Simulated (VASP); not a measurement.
Write the native input for VASP 6.6.1 that does the following.

| Item | Value |
| --- | --- |
| Task | single point |
| Functional | PBE |
| Potentials or basis | VASP PAW PBE potentials, release 64 (K_sv, Sc_sv, F, Na_pv) |
| Cutoff | 520 eV |
| k mesh | 3 × 3 × 3 |
| Occupations | methfessel-paxton, width 0.15 eV |
| Spin | no spin polarisation |
| Dipole correction | no |
| Further INCAR settings | ALGO = Fast; EDIFF = 1e-06; NBANDS = 46 |

The structure of K2NaScF5 (a cell with a defect) lies in POSCAR:

```
K2NaScF5
1.0
    0.0000000000      4.2513800000      4.2513800000
    4.2513800000      0.0000000000      4.2513800000
    4.2513800000      4.2513800000      0.0000000000
K Sc F Na
2 1 5 1
Direct
    0.2517895366      0.2490993513      0.2534631108
    0.7523279500      0.7480142918      0.7539928212
    0.0044409110     -0.0038980284      0.0058736222
    0.8003155446      0.2771338953      0.1920288236
    0.2408674360      0.7599471231      0.2412863588
    0.1901375553      0.7332374429      0.8015211531
    0.2669152134      0.2006564927      0.7245383852
    0.7230558078      0.8103589893      0.2688390593
    0.5039243728      0.4966610842      0.5053434414
```

These files were run (other wordings do the same):

INCAR

```
SYSTEM = K2NaScF5
PREC = Accurate
ENCUT = 520
EDIFF = 1E-6
ISMEAR = 1
SIGMA = 0.15
LREAL = .FALSE.
LASPH = .TRUE.
NELM = 100
ALGO = Fast
ISIF = 2
LWAVE = .FALSE.
LCHARG = .TRUE.
GGA = PE
LELF = .TRUE.
LVHAR = .TRUE.
NBANDS = 46
```

KPOINTS

```
Automatic mesh
0
G
  3 3 3
  0 0 0
```

Potentials or basis: VASP PAW PBE potentials, release 64 (K_sv, Sc_sv, F, Na_pv).

Run with:

```console
$ cat potpaw_PBE.64/K_sv/POTCAR potpaw_PBE.64/Sc_sv/POTCAR potpaw_PBE.64/F/POTCAR potpaw_PBE.64/Na_pv/POTCAR > POTCAR
$ mpirun -np 1 vasp_std > vasp.out
```

It gave:

The pressure is 2.3 GPa. The largest force is 0.093 eV/Å. The band gap on the k mesh is none (metal or under the smearing width).

Caveat: the k mesh is coarse (spacing up to 0.43 Å⁻¹), so the values aren't converged; an odd number of electrons without spin polarisation forces a metal; a magnetic or distorted state may lie lower.

Run time: 15 min on 1 thread of Intel(R) Xeon(R) Platinum 8259CL CPU @ 2.50GHz (Skylake/Cascade Lake), on a shared host, peak memory 0.39 GiB.
